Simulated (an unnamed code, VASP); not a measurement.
# Cross-check of CaF2 (Fluorite) between VASP and the unnamed code, part 2 of 2

One calculation is typed for both programs; each brings its own data sets and cutoff. How far apart do they land?

VASP 6.6.1 and the unnamed code.

So far: Set-up; VASP: relaxation of cell and atoms, r2SCAN with rVV10.

## (3) the unnamed code: relaxation of cell and atoms, r2SCAN with rVV10

Level of this step: the unnamed code beside VASP: Kohn-Sham DFT, plane waves, r2SCAN with rVV10 (unnamed code).

The unnamed code runs on its default PAW (the set named soft_2) files.

The same cell, functional, mesh and smearing now go to the unnamed code, which takes its cutoff from its data sets.

The input, input.yaml:

```yaml
crystal:
  lattice:
    - [0.0, 2.731, 2.731]
    - [2.731, 0.0, 2.731]
    - [2.731, 2.731, 0.0]
  atoms:
    - { symbol: Ca, position: [0.0, 0.0, 0.0] }
    - { symbol: F, position: [0.25, 0.25, 0.25] }
    - { symbol: F, position: [0.75, 0.75, 0.75] }
hamiltonian:
  xc: r2scan
  pseudopotentials: { kind: paw }
  dispersion: rvv10
kpoints:
  mp_grid: { grid: [8, 8, 8] }
scf:
  occupations: { method: fermi_dirac, width: 0.05 }
relax:
  f_tol: 0.01
  max_steps: 60
  cell: { stress_tol: 0.05 }
output:
  forces: true
  stress: true
  write_density: true
  write_potential: true
  elf: true
  volumetric_format: npy
```

On the command line:

```bash
$ dft run input.yaml --threads 4 --pin off --max-ram 9216MiB --backend cpu --events-out ev --progress --plain --runs-dir out
```

Numbers of over 12 decimals in the logs are rounded to 6 here.

Output:

```text
Engine: dft, aarch64-unknown-linux-gnu
Pseudopotentials: kind: paw
Pseudopotential: Ca, paw, valence charge 10, recommended cutoff 500 eV (meta_gga), Ca.paw
Pseudopotential: F, paw, valence charge 7, recommended cutoff 500 eV (meta_gga), F.paw
Functional definition: r2SCAN+rVV10
  parameter k0 = 0.174
  parameter k1 = 0.065
  parameter a1 = 4.9479
  exchange = r2scan_x(k0 = k0, k1 = k1, a1 = a1)
  correlation = r2scan_c + rvv10(11.95, 0.0093)
Crystal: 3 atoms, lattice volume = 40.738 Å³
Basis set: ecut = 500 eV, 1037 PW (Γ), exchange–correlation on 128×128×128 points (64 copies of the dense FFT grid, shifted against one another)
Bands: 16, of which v1, the nominal top of the filled ones, is band 12 counted from 1 (11 counted from 0)
Symmetry: 48 space group operations
Space group: Fm-3m (ITA 225), of the structure as read, at distance tolerance 3.4e-5 Å
k-points: 29 of 512
Non-local potential: Ca, projectors of the file, l = 0: 3, l = 1: 2, l = 2: 2
Non-local potential: F, projectors of the file, l = 0: 2, l = 1: 2, l = 2: 1
PAW form: soft (Blöchl's): semilocal exchange-correlation on the pseudo side does not see the compensation charge
rVV10 density: all electrons in the spheres
PAW frozen core: Ca, regenerated for the run's functional (the file was generated under x = pbe(κ = 0.804, μ = 0.219515), c = pbe(β = 0.066725))
PAW frozen core: F, regenerated for the run's functional (the file was generated under x = pbe(κ = 0.804, μ = 0.219515), c = pbe(β = 0.066725))
PAW one-centre angular grid: Ca, 302 points (default); XC on 160 Gauss nodes
PAW one-centre angular grid: F, 302 points (default); XC on 160 Gauss nodes
Initial density: superposition of atomic densities (neutral atoms: chi_scale 0, normalization atom), corrected by the library's trained network
Initial wavefunctions: pseudopotential atomic-orbital guess
Functional: x = r2scan, c = r2scan + rvv10(b = 11.95, C = 0.0093); τ floored in thin density (d = 2e-4 eV/Å³)
SCF iter   1: F=—  HF=-3446.650325 eV  |F-HF|=—  |Δ(HF+E_count)|=         —  Δρ=8.65e-3  dr2=2.98e-2  dr2_τ=6.49e-2  ethr=1.77e-3  ⟨swp⟩=6.5  Hψ=2841  notcnv=0
preconditioner: auto → none  [insulator: Δε(μ)=8.077 eV  Ē_g=19.724 eV  σ=0.050 eV  W_gap=1.00  n_scr=14 (ndim 8)  ℏωp=27.3 eV  f_vac=0.113  D(μ)=0.00/eV (n_scr^D=0)  ε∞_Penn≈2.9]
SCF iter   2: F=—  HF=-3446.723784 eV  |F-HF|=—  |Δ(HF+E_count)|=   7.35e-2  Δρ=5.44e-3  dr2=3.81e-3  dr2_τ=1.13e-3  ethr=1.24e-4  ⟨swp⟩=2.4  Hψ=1155  notcnv=0
SCF iter   3: F=—  HF=-3446.722915 eV  |F-HF|=—  |Δ(HF+E_count)|=   8.69e-4  Δρ=1.54e-3  dr2=4.23e-4  dr2_τ=8.90e-5  ethr=1.59e-5  ⟨swp⟩=2.0  Hψ=820  notcnv=0
SCF iter   4: F=—  HF=-3446.722876 eV  |F-HF|=—  |Δ(HF+E_count)|=   3.89e-5  Δρ=4.69e-4  dr2=2.82e-5  dr2_τ=9.29e-6  ethr=1.76e-6  ⟨swp⟩=2.0  Hψ=648  notcnv=0
SCF iter   5: F=—  HF=-3446.722882 eV  |F-HF|=—  |Δ(HF+E_count)|=   6.05e-6  Δρ=5.20e-5  dr2=3.29e-7  dr2_τ=9.68e-8  ethr=1.18e-7  ⟨swp⟩=2.0  Hψ=715  notcnv=0
SCF iter   6: F=-3446.722882 eV  HF=-3446.722882 eV  |F-HF|=3.10e-10  |Δ(HF+E_count)|=   1.98e-7  Δρ=2.34e-6  dr2=1.15e-9  dr2_τ=1.75e-10  ethr=4.17e-10  ⟨swp⟩=7.1  Hψ=2464  notcnv=0
SCF 1 converged in 6 iterations: F = -3446.722882 eV  dr2 = 1.15e-9
  greatest PAW one-centre occupation: 0.995 electrons in one spin orbital (limit 2), on the Ca atom at site 0 (counted from 0), in its partial waves of l = 0
relax step   1: F+E_penalty+E_count = -3446.72288242 eV  Δ(F+E_penalty+E_count) = +0.000e0 eV  max|allowed force component| = 2.698e-18 eV/Å  Δτ_max = 0.0000 Å  P = -2.154 GPa  Ω = 40.738 Å³  (6 SCF iters, dr2 threshold 1.00e-7 eV, accepted)
[...]
relax step   2: F+E_penalty+E_count = -3446.73021021 eV  Δ(F+E_penalty+E_count) = -7.328e-3 eV  max|allowed force component| = 3.816e-17 eV/Å  Δτ_max = 0.0000 Å  P = -0.310 GPa  Ω = 39.876 Å³  energy of the carried Pulay correction = +6.052e-4 eV  (5 SCF iters, dr2 threshold 3.00e-7 eV, accepted)
[...]
relax step   3: F+E_penalty+E_count = -3446.73044285 eV  Δ(F+E_penalty+E_count) = -2.326e-4 eV  max|allowed force component| = 3.547e-17 eV/Å  Δτ_max = 0.0000 Å  P = +0.013 GPa  Ω = 39.735 Å³  energy of the carried Pulay correction = +7.064e-4 eV  (4 SCF iters, dr2 threshold 2.40e-7 eV, accepted)
[...]
relax step   4: F+E_penalty+E_count = -3446.72961173 eV  Δ(F+E_penalty+E_count) = +8.311e-4 eV  max|allowed force component| = 3.662e-17 eV/Å  Δτ_max = 0.0000 Å  P = +0.035 GPa  Ω = 39.735 Å³  stress off target by 3.48e-2 GPa  SCF on the basis re-selected at this cell (its energy is not comparable with the rows above)  (5 SCF iters)
basis re-selected at this cell: Δ(F+E_penalty+E_count) = +8.311e-4 eV, ΔP = +0.022 GPa vs the last step (what re-selecting the basis moved, of the pressure what is left beyond the Pulay correction that the steps carried, after the strain that the cell walked since its last selection, with what the two solves' SCF thresholds leave and, on support functions, any second-order correction that the steps lacked; it is no m [...]
SCF converged after 5 iterations
Free energy (F): -3446.729612 eV
Harris-Foulkes:  -3446.729612 eV  (|F-HF|=6.37e-12)
Internal energy: -3446.729612 eV  (E = F + TS)
E sigma→0 (E₀):  -3446.729612 eV
Fermi energy:    7.033165 eV
--- Per-component energies (eV) ---
  E_band       = -203.332982
  E_kinetic    = 697.169091
  E_local      = -1769.082839  (includes V_loc(G=0)·N_el)
  E_nonlocal   = 208.378634
  E_hartree    = 630.193078
  E_xc         = -296.169476
  E_vxc        = -428.878727  (∫ρ·V_xc dr)
  E_paw        = -1269.926712  (= ΣΔE_a)
  E_vpaw       = -200.147446  (= ΣTr[D̂ρ^β])
  E_aug_tail   = 0.001347  (compensation charges beyond the density's cutoff)
  E_vtau       = 28.840696  (kinetic-family band-sum trace: ∫τ·v_τ [+ j·A + Jᵃ·Aᵃ] dr)
  E_ewald      = -1647.009287
  E_core_change = -0.283448  (= ΣΔE_core)
  E_smearing   = -0.000000  (= −TS)
  E_closure    = 0.000000  (closes the sum)
  Σ components = -3446.729612   (vs F -3446.729612, Δ=0.00e0)
--- Forces (eV/Å), atoms counted from 1 ---
  atom   1  Ca    -0.00000000     0.00000000    -0.00000000
  atom   2  F      0.00000000     0.00000000     0.00000000
  atom   3  F     -0.00000000    -0.00000000    -0.00000000
  max |Σ_I F_I| component: 8.10e-18 eV/Å
--- Stress (GPa, compression-positive) ---
        0.034807       0.000000      -0.000000
       -0.000000       0.034807       0.000000
        0.000000       0.000000       0.034807
  P = ⅓ Tr σ = 0.0348 GPa (0.348 kbar)
--- Band table (eV; the first three rows and the last of 29) ---
  k-point 0: bands = [... 8 lower, 0.7966, 2.7130, 2.7130, 2.7130, 10.9508, 13.0583, 13.0583, 15.3544]
  k-point 1: bands = [... 8 lower, 0.9293, 2.5319, 2.6403, 2.6403, 11.3512, 13.0880, 13.0880, 15.1956]
  k-point 2: bands = [... 8 lower, 1.2428, 2.1495, 2.4544, 2.4544, 12.2570, 13.1592, 13.1592, 14.9272]
  k-point 28: bands = [... 8 lower, 1.9067, 1.9067, 2.6997, 2.8801, 12.0673, 13.6500, 13.9918, 13.9918]
--- Relaxed structure (3 steps of the walk, 3 accepted, 1 SCFs on fresh bases) ---
  F+E_penalty+E_count = -3446.72961173 eV   max|allowed force component| = 3.662e-17 eV/Å   (the final SCF, on the basis selected at the relaxed cell)
  cell:  # Å, volume = 39.7353 Å³
    - [0, 2.708418, 2.708418]
    - [2.708418, 0, 2.708418]
    - [2.708418, 2.708418, 0]
  atoms:
    - { symbol: Ca, position: [0, 0, 0] }
    - { symbol: F, position: [0.25, 0.25, 0.25] }
    - { symbol: F, position: [0.75, 0.75, 0.75] }
```

Wall time 3.9 s (4 threads of Arm Neoverse V2, shared host); peak memory 0.47 GiB; 14 s of CPU time.

## (4) Comparison

Known differences besides the PAW data sets themselves: VASP keeps PBE cores, the unnamed code makes them for the functional; both relaxations stop at a tolerance, which leaves soft axes loose, and VASP keeps its plane-wave basis; the cutoff is 500 eV in the unnamed code and 560 eV in VASP; the unnamed code adds a Pulay correction to the stress that steers its cell, VASP none. Total energies have different zeros and are not compared.

Both answers:

```
                                         quantity  unnamed  VASP  difference
                                      volume (Å³)   39.74  40.03     -0.72 %
edge a after relaxation, in the typed setting (Å)   3.830  3.840     -0.24 %
```

The walks stopped with 0.03 GPa left in the unnamed code and 0.01 GPa in VASP; each walk ends within a tolerance, so the volume difference is uncertain by about these residues over the bulk modulus, most in soft cells.

## (5) Outcome

| Property | Result |
| --- | --- |
| difference in volume (relaxation of cell and atoms, r2SCAN with rVV10) | -0.72 % |

The difference in volume is -0.72 % (relaxation of cell and atoms, r2SCAN with rVV10), within the 1.2 % picked in this series as the mark of a large difference, as far as the stopping tolerances let one tell. Differences of this kind measure data sets and numerical settings, not the functional's error against experiment.

[Lines on the potential files, build, host, timing and source positions are cut from VASP's logs without a mark.]

[Logs are printed without paths, hosts, clocks, repeated set-up lines and the standing remarks that a program may print on its own settings, such as how far it seeks lower states.]

[Hosts, paths, dates, database ids (printed as entryN), source tags and the programs' standing remarks are cut or masked in the printed files.]
